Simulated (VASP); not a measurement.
# KI (Fm-3m) in VASP: notebook

Runs on KI. Level: LDA. Tasks: single point, relaxation of cell and atoms.

All numbers are computed with VASP 6.6.1; they aren't measurements. Logs are shortened: lines on timing, memory, paths and dates and some standing lists are left out, and cuts for length are marked.

## 1. The structure

Symmetry: Fm-3m, No. 225, cubic system. The conventional cell has a = 6.823 Å, b = 6.823 Å, c = 6.823 Å, α = 90.00°, β = 90.00°, γ = 90.00°. Around K (site symmetry m-3m) lie 6 I at 3.41 Å. I (site symmetry m-3m) is surrounded by 6 K at 3.41 Å.

## 2. Single point, LDA, non-collinear spin, zero start, spin-orbit coupling

File INCAR:

```
PREC = Accurate
ENCUT = 520
EDIFF = 1E-6
ISMEAR = 0
SIGMA = 0.02
LREAL = False
LASPH = True
NELM = 150
ALGO = Normal
ISIF = 2
LWAVE = False
LCHARG = True
MAGMOM = 0 0 0 0 0 0
LORBIT = 11
LSORBIT = True
GGA_COMPAT = False
LORBMOM = True
GGA = CA
LVHAR = True
NBANDS = 28
```

File KPOINTS:

```
Automatic mesh
0
Gamma
  4 4 4
```

File POSCAR:

```
KI
1.0
    0.0000000000      3.4113270532      3.4113270532
    3.4113270532      0.0000000000      3.4113270532
    3.4113270532      3.4113270532      0.0000000000
K I
1 1
Direct
    0.0000000000      0.0000000000      0.0000000000
    0.5000000000      0.5000000000      0.5000000000
```

Potentials or basis: VASP PAW LDA potentials, release 64 (K_sv, I).

On the command line:

```bash
> cat potpaw_LDA.64/K_sv/POTCAR potpaw_LDA.64/I/POTCAR > POTCAR
> mpirun -np 1 vasp_ncl > vasp.out
```

OUTCAR:

```text
PREC = Accurate
   ENCUT = 520
   EDIFF = 1E-6
   ISMEAR = 0
   LREAL = False
   LASPH = True
   NELM = 150
   ISIF = 2
   LORBIT = 11
   LSORBIT = True
   GGA = CA

 ion  position               nearest neighbor table
   1  0.000  0.000  0.000-   2 3.41   2 3.41   2 3.41   2 3.41   2 3.41   2 3.41
   2  0.500  0.500  0.500-   1 3.41   1 3.41   1 3.41   1 3.41   1 3.41   1 3.41

  LATTYP: Found a face centered cubic cell.
 ALAT       =     6.8226541064

  Lattice vectors:

 A1 = (   0.0000000000,   3.4113270532,   3.4113270532)
 A2 = (   3.4113270532,   0.0000000000,   3.4113270532)
 A3 = (   3.4113270532,   3.4113270532,   0.0000000000)

Analysis of symmetry for initial positions (statically):
=====================================================================
 Subroutine PRICEL returns:
 Original cell was already a primitive cell.

 Routine SETGRP: Setting up the symmetry group for a
 face centered cubic supercell.

 Subroutine GETGRP returns: Found 48 space group operations
 (whereof 48 operations were pure point group operations)
 out of a pool of 48 trial point group operations.

The static configuration has the point symmetry O_h .

Analysis of symmetry for dynamics (positions and initial velocities):
=====================================================================
 Subroutine PRICEL returns:
 Original cell was already a primitive cell.

 Routine SETGRP: Setting up the symmetry group for a
 face centered cubic supercell.

 Subroutine GETGRP returns: Found 48 space group operations
 (whereof 48 operations were pure point group operations)
 out of a pool of 48 trial point group operations.

The dynamic configuration has the point symmetry O_h .

Analysis of structural, dynamic, and magnetic symmetry:
=====================================================================
 Subroutine PRICEL returns:
 Original cell was already a primitive cell.

 Routine SETGRP: Setting up the symmetry group for a
 face centered cubic supercell.

 Subroutine GETGRP returns: Found 48 space group operations
 (whereof 48 operations were pure point group operations)
 out of a pool of 48 trial point group operations.

The overall configuration has the point symmetry O_h .

 Subroutine INISYM returns: Found 48 space group operations
 (whereof 48 operations are pure point group operations),
 and found     1 'primitive' translations

----------------------------------------------------------------------------------------

                                     Primitive cell

  volume of cell :      79.3963

  direct lattice vectors                    reciprocal lattice vectors
     0.000000000  3.411327053  3.411327053    -0.146570526  0.146570526  0.146570526
     3.411327053  0.000000000  3.411327053     0.146570526 -0.146570526  0.146570526
     3.411327053  3.411327053  0.000000000     0.146570526  0.146570526 -0.146570526

  length of vectors
     4.824344984  4.824344984  4.824344984     0.253867598  0.253867598  0.253867598

  position of ions in fractional coordinates (direct lattice)
     0.000000000  0.000000000  0.000000000
     0.500000000  0.500000000  0.500000000

  ion indices of the primitive-cell ions
   primitive index   ion index
                 1           1
                 2           2

----------------------------------------------------------------------------------------

 KPOINTS: Automatic mesh

Automatic generation of k-mesh.
 Grid dimensions read from file:
 generate k-points for:    4    4    4

 Generating k-lattice:

  Cartesian coordinates                     Fractional coordinates (reciprocal lattice)
    -0.036642631  0.036642631  0.036642631     0.250000000  0.000000000  0.000000000
     0.036642631 -0.036642631  0.036642631     0.000000000  0.250000000  0.000000000
     0.036642631  0.036642631 -0.036642631     0.000000000  0.000000000  0.250000000
[... 80 lines left out ...]

 number of electron      16.0000002 magnetization       0.0000000     -0.0000000      0.0000000

 Free energy of the ion-electron system (eV)
  ---------------------------------------------------
  ext. energy  EPLUGINS =         0.00000000
  ---------------------------------------------------
  free energy    TOTEN  =        -6.29713371 eV

  energy without entropy =       -6.29713371  energy(sigma->0) =       -6.29713371

 E-fermi :   0.5054     XC(G=0):  -8.0397

 val. band max:        0.3021101615   @ k =   0.0000   0.0000   0.0000
 cond. band min:       3.8415752313   @ k =   0.0000   0.0000   0.0000
 fundamental gap:      3.5394650699
 Fermi energy:         0.5054291370

 k-point     1 :       0.0000    0.0000    0.0000
  band No.  band energies     occupation
      1     -28.0128      1.00000
      2     -28.0128      1.00000
      3     -11.9342      1.00000
      4     -11.9342      1.00000
      5     -11.6663      1.00000
      6     -11.6663      1.00000
[... 237 lines left out ...]
     27       9.6537      0.00000
     28       9.6537      0.00000

------------------------ aborting loop because EDIFF is reached ----------------------------------------

  FORCE on cell =-STRESS in cart. coord.  units (eV):
  Direction    XX          YY          ZZ          XY          YZ          ZX
  --------------------------------------------------------------------------------------
  -------------------------------------------------------------------------------------
  Total        0.0331341      0.0331341      0.0331341     -0.0000000      0.0000000      0.0000000
  in kB        0.6686306      0.6686306      0.6686306     -0.0000000      0.0000000      0.0000000
  external PRESSURE =       0.6686306 kB  Pullay stress =       0.0000000 kB

 VOLUME and BASIS-vectors are now :
 -----------------------------------------------------------------------------
  energy-cutoff  :      520.00
  volume of cell :       79.40
      direct lattice vectors                 reciprocal lattice vectors
     0.000000000  3.411327053  3.411327053    -0.146570526  0.146570526  0.146570526
     3.411327053  0.000000000  3.411327053     0.146570526 -0.146570526  0.146570526
     3.411327053  3.411327053  0.000000000     0.146570526  0.146570526 -0.146570526

 POSITION                                       TOTAL-FORCE (eV/Angst)
 -----------------------------------------------------------------------------------
      0.00000      0.00000      0.00000         0.000000      0.000000      0.000000
      3.41133      3.41133      3.41133         0.000000      0.000000     -0.000000
 -----------------------------------------------------------------------------------
    total drift:                                0.000000      0.000000      0.000000

  FREE ENERGIE OF THE ION-ELECTRON SYSTEM (eV)
  ---------------------------------------------------
  free  energy   TOTEN  =        -6.2971337078 eV

  energy  without entropy=       -6.2971337078  energy(sigma->0) =       -6.29713371

 orbital moment (x)

 # of ion     p       d       tot
 ----------------------------------------
  1         0.000   0.000   0.000
  2         0.000  -0.000  -0.000
 ----------------------------------------
            0.000  -0.000  -0.000

 orbital moment (y)

 # of ion     p       d       tot
 ----------------------------------------
  1         0.000  -0.000  -0.000
  2         0.000   0.000   0.000
 ----------------------------------------
            0.000  -0.000  -0.000

 orbital moment (z)

 # of ion     p       d       tot
 ----------------------------------------
  1         0.000   0.000   0.000
  2         0.000   0.000   0.000
 ----------------------------------------
            0.000   0.000   0.000

 Spin-Orbit-Coupling matrix elements

 Ion:    1  E_soc:     -0.0090555
 l=   1
     0.0000000    -0.0015063    -0.0015063
    -0.0015063     0.0000000    -0.0015063
    -0.0015063    -0.0015063     0.0000000
 l=   2
     0.0000000     0.0000003     0.0000000     0.0000003    -0.0000033
     0.0000003     0.0000000    -0.0000025     0.0000003    -0.0000008
     0.0000000    -0.0000025     0.0000000    -0.0000025     0.0000000
     0.0000003     0.0000003    -0.0000025     0.0000000    -0.0000008
    -0.0000033    -0.0000008     0.0000000    -0.0000008     0.0000000
 l=   3
     0.0000000     0.0000000     0.0000000     0.0000000     0.0000000     0.0000000     0.0000000
     0.0000000     0.0000000     0.0000000     0.0000000     0.0000000     0.0000000     0.0000000
     0.0000000     0.0000000     0.0000000     0.0000000     0.0000000     0.0000000     0.0000000
     0.0000000     0.0000000     0.0000000     0.0000000     0.0000000     0.0000000     0.0000000
     0.0000000     0.0000000     0.0000000     0.0000000     0.0000000     0.0000000     0.0000000
     0.0000000     0.0000000     0.0000000     0.0000000     0.0000000     0.0000000     0.0000000
     0.0000000     0.0000000     0.0000000     0.0000000     0.0000000     0.0000000     0.0000000

 Ion:    2  E_soc:     -0.2588694
 l=   1
     0.0000000    -0.0431399    -0.0431399
    -0.0431399     0.0000000    -0.0431399
    -0.0431399    -0.0431399     0.0000000
 l=   2
     0.0000000    -0.0000015     0.0000000    -0.0000015    -0.0000036
    -0.0000015     0.0000000    -0.0000027    -0.0000015    -0.0000009
     0.0000000    -0.0000027     0.0000000    -0.0000027     0.0000000
    -0.0000015    -0.0000015    -0.0000027     0.0000000    -0.0000009
    -0.0000036    -0.0000009     0.0000000    -0.0000009     0.0000000
 l=   3
     0.0000000     0.0000000     0.0000000     0.0000000     0.0000000     0.0000000     0.0000000
     0.0000000     0.0000000     0.0000000     0.0000000     0.0000000     0.0000000     0.0000000
     0.0000000     0.0000000     0.0000000     0.0000000     0.0000000     0.0000000     0.0000000
     0.0000000     0.0000000     0.0000000     0.0000000     0.0000000     0.0000000     0.0000000
     0.0000000     0.0000000     0.0000000     0.0000000     0.0000000     0.0000000     0.0000000
     0.0000000     0.0000000     0.0000000     0.0000000     0.0000000     0.0000000     0.0000000
     0.0000000     0.0000000     0.0000000     0.0000000     0.0000000     0.0000000     0.0000000

 total charge

# of ion       s       p       d       tot
------------------------------------------
    1        1.959   5.563   0.032   7.554
    2        1.498   2.855   0.002   4.355
--------------------------------------------------
tot          3.457   8.418   0.034  11.909

 magnetization (x)

# of ion       s       p       d       tot
------------------------------------------
    1       -0.000   0.000   0.000  -0.000
    2        0.000   0.000   0.000   0.000
--------------------------------------------------
tot         -0.000   0.000   0.000  -0.000

 magnetization (y)

# of ion       s       p       d       tot
------------------------------------------
    1       -0.000   0.000   0.000  -0.000
    2        0.000   0.000   0.000   0.000
--------------------------------------------------
tot         -0.000   0.000   0.000  -0.000

 magnetization (z)

# of ion       s       p       d       tot
------------------------------------------
    1        0.000   0.000   0.000   0.000
    2       -0.000   0.000   0.000  -0.000
--------------------------------------------------
tot         -0.000   0.000   0.000  -0.000
```

Wall time 62 s (1 thread of Intel Xeon Platinum 8259CL at 2.50GHz (Skylake/Cascade Lake), shared host); peak memory 0.31 GiB.

Results:

| Item | Value |
| --- | --- |
| Free energy | -6.2971 eV |
| Pressure | 0.1 GPa |
| Net moment | 0.00 μB per cell |
| Valence electrons inside the program's atomic spheres | K 7.55; I 4.36 |

Moments on the atoms (μB; x, y, z):
```
K   0.00 0.00 0.00
I   0.00 0.00 0.00
```

Caveat: the k mesh is coarse (spacing up to 0.40 Å⁻¹), so the values aren't converged.

## 3. Relaxation of cell and atoms, LDA, non-collinear spin, zero start, spin-orbit coupling

This run uses another cell than the first one, of 44.09 Å³/atom, 1.111 times its volume.

File INCAR:

```
ALGO = Normal ; EDIFF = 1E-7
EDIFFG = -0.005 ; ENCUT = 600
GGA_COMPAT = F ; IBRION = 2
ISIF = 3 ; ISMEAR = 0
LASPH = T ; LCHARG = F
LORBIT = 11 ; LORBMOM = T
LREAL = F ; LSORBIT = T
LWAVE = F ; MAGMOM = 0 0 0 0 0 0
NELM = 150 ; NSW = 80
PREC = Accurate ; SIGMA = 0.02
```

File KPOINTS:

```
k-points
0
Gamma
  4 4 4
```

File POSCAR:

```
KI
1.0
    0.0000000000      3.5327750000      3.5327750000
    3.5327750000      0.0000000000      3.5327750000
    3.5327750000      3.5327750000      0.0000000000
K I
1 1
Direct
    0.0000000000      0.0000000000      0.0000000000
    0.5000000000      0.5000000000      0.5000000000
```

Potentials or basis: VASP PAW LDA potentials, release 64 (K_sv, I).

On the command line:

```bash
> cat potpaw_LDA.64/K_sv/POTCAR potpaw_LDA.64/I/POTCAR > POTCAR
> mpirun -np 1 vasp_ncl > vasp.out
```

Wall time 4.3 min (1 thread of Intel Xeon Platinum 8259CL at 2.50GHz (Skylake/Cascade Lake), shared host); peak memory 0.4 GiB.

It converged, with:

```
Free energy                                           : -6.2976 eV
Relaxed volume                                        : 39.87 Å³/atom
Relaxed cell                                          : a = 4.831 Å, b = 4.831 Å, c = 4.831 Å, α = 60.00°, β = 60.00°, γ = 60.00°
Space group after relaxing (to 0.05 Å)                : Fm-3m (No. 225)
Energy gained by relaxing                             : 18.0 meV/atom
Ionic steps                                           : 4
Pressure after relaxing                               : 0.0 GPa
Net moment                                            : 0.00 μB per cell
Valence electrons inside the program's atomic spheres : K 7.55; I 4.35
```

The path:
| step | energy change (eV) | largest force (eV/Å) | pressure (GPa) | volume (Å³) |
| --- | --- | --- | --- | --- |
| 1 | 0.0000 | 0.0000 | -1.24 | 88.18 |
| 2 | -0.0265 | 0.0000 | -0.71 | 83.89 |
| 3 | -0.0360 | 0.0000 | -0.08 | 80.18 |
| 4 | -0.0361 | 0.0000 | 0.01 | 79.73 |

Final structure:
```
CELL_PARAMETERS angstrom
0.00000 3.41617 3.41617
3.41617 0.00000 3.41617
3.41617 3.41617 0.00000
ATOMIC_POSITIONS crystal
K 0.00000 0.00000 0.00000
I 0.50000 0.50000 0.50000
```

Moments on the atoms (μB; x, y, z):
```
K   0.00 0.00 0.00
I   0.00 0.00 0.00
```

Caveat: the k mesh is coarse (spacing up to 0.39 Å⁻¹), so the values aren't converged. Zero-point motion and thermal expansion aren't in these numbers.
